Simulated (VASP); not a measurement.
# NiGe: pressure against volume, fitted and tested on a withheld row

System: NiGe, 4 Ni and 4 Ge in the cell, space group Pnma. From the study “NiGe: structure and properties in VASP”.

Method: optB86b-vdW, DFT+U (Ni d 4 eV), spin-polarised from a ferromagnetic start; plane waves and PAW (Ni, Ge_d) (VASP 6.6.1). Settings shared by all rows: PAW datasets (Ni, Ge_d), PAW release PBE 64, 5×8×5 k-mesh, ENCUT 410 eV, ISMEAR 0, SIGMA 0.05 eV, starting moments 1 1 1 1 0 0 0 0 μB. Spin-orbit coupling is left out; it would split some degenerate bands. Only the typed magnetic starts were tried, so the magnetic ground state may differ and with it the other results. No search among competing phases was made, and a listed structure need not be the one stable at ambient conditions. All values are for a static lattice at zero temperature.

Each row is one run; the cell is scaled evenly and the fractional positions agree within 0.0002.

Computed values, one withheld:

| volume (Å³/atom) | pressure (GPa) |
| --- | --- |
| 12.178 | 11.21 |
| 12.437 | 7.02 |
| 12.696 | 3.30 |
| 12.955 | -0.01 |
| 13.214 | -2.96 |
| 13.473 | ? |
| 13.733 | -7.89 |

**Question.** Fit the rows given and predict the pressure at volume = 13.473 Å³/atom.

**Law.** The bulk modulus is B = −dP/d ln V, and it changes with volume, so the pressure is fitted as a parabola in u = ln(V/12.955). In symbols, P = c0 + c1 u + c2 u², with pressure in GPa.

**Fit.** Least squares on 6 rows gives c0 = -0.019228, c1 = -157.334 and c2 = 386.606.

| volume (Å³/atom) | u | computed | fit | computed − fit |
| --- | --- | --- | --- | --- |
| 12.178 | -0.061851 | 11.21 | 11.191 | 0.019 |
| 12.437 | -0.040806 | 7.02 | 7.045 | -0.025 |
| 12.696 | -0.020195 | 3.30 | 3.316 | -0.016 |
| 12.955 | 0 | -0.01 | -0.019 | 0.009 |
| 13.214 | 0.019795 | -2.96 | -2.982 | 0.022 |
| 13.733 | 0.05832 | -7.89 | -7.880 | -0.010 |

At V = 12.955, where u = 0, the slope gives B = −dP/d ln V = 157 GPa. The fit crosses zero pressure at u = -1.2e-4, V = 12.95 Å³/atom.

Shape and fractional positions are held, so this modulus can lie above that of a cell free to relax.

The printed pressures lie about 0.85 GPa under −dE/dV of the same runs, a sign of an unconverged basis, so the zero of this fit need not be the minimum of the energy.

**Prediction.** At volume = 13.473 Å³/atom, u = 0.039206, so the law predicts -5.593 GPa. The computed value is -5.58 GPa, 0.013 above the prediction (0.2 % of it). The row lies between fitted rows, so this is an interpolation. The miss is smaller than the rms residual of the fit, 0.018.

Measured cost of this study's runs, whether or not they are used above (VASP, SCF, optB86b-vdW+U, spin-polarised, NiGe, 8 atoms, k-mesh 5×8×5, cutoff 410 eV): 7 runs, 74 to 90 s each, on 4 MPI ranks of Intel Xeon 6975P-C (Granite Rapids), shared host.

[Hosts, paths, dates, database ids (printed as entryN), source tags and the programs' standing remarks are cut or masked in the printed files.]

[A measured line is paired with the nearest computed mode of its activity, which favours agreement.]

[In band tables of VASP the shares of atoms and orbitals are scaled to a sum of 1 inside the atoms' spheres.]
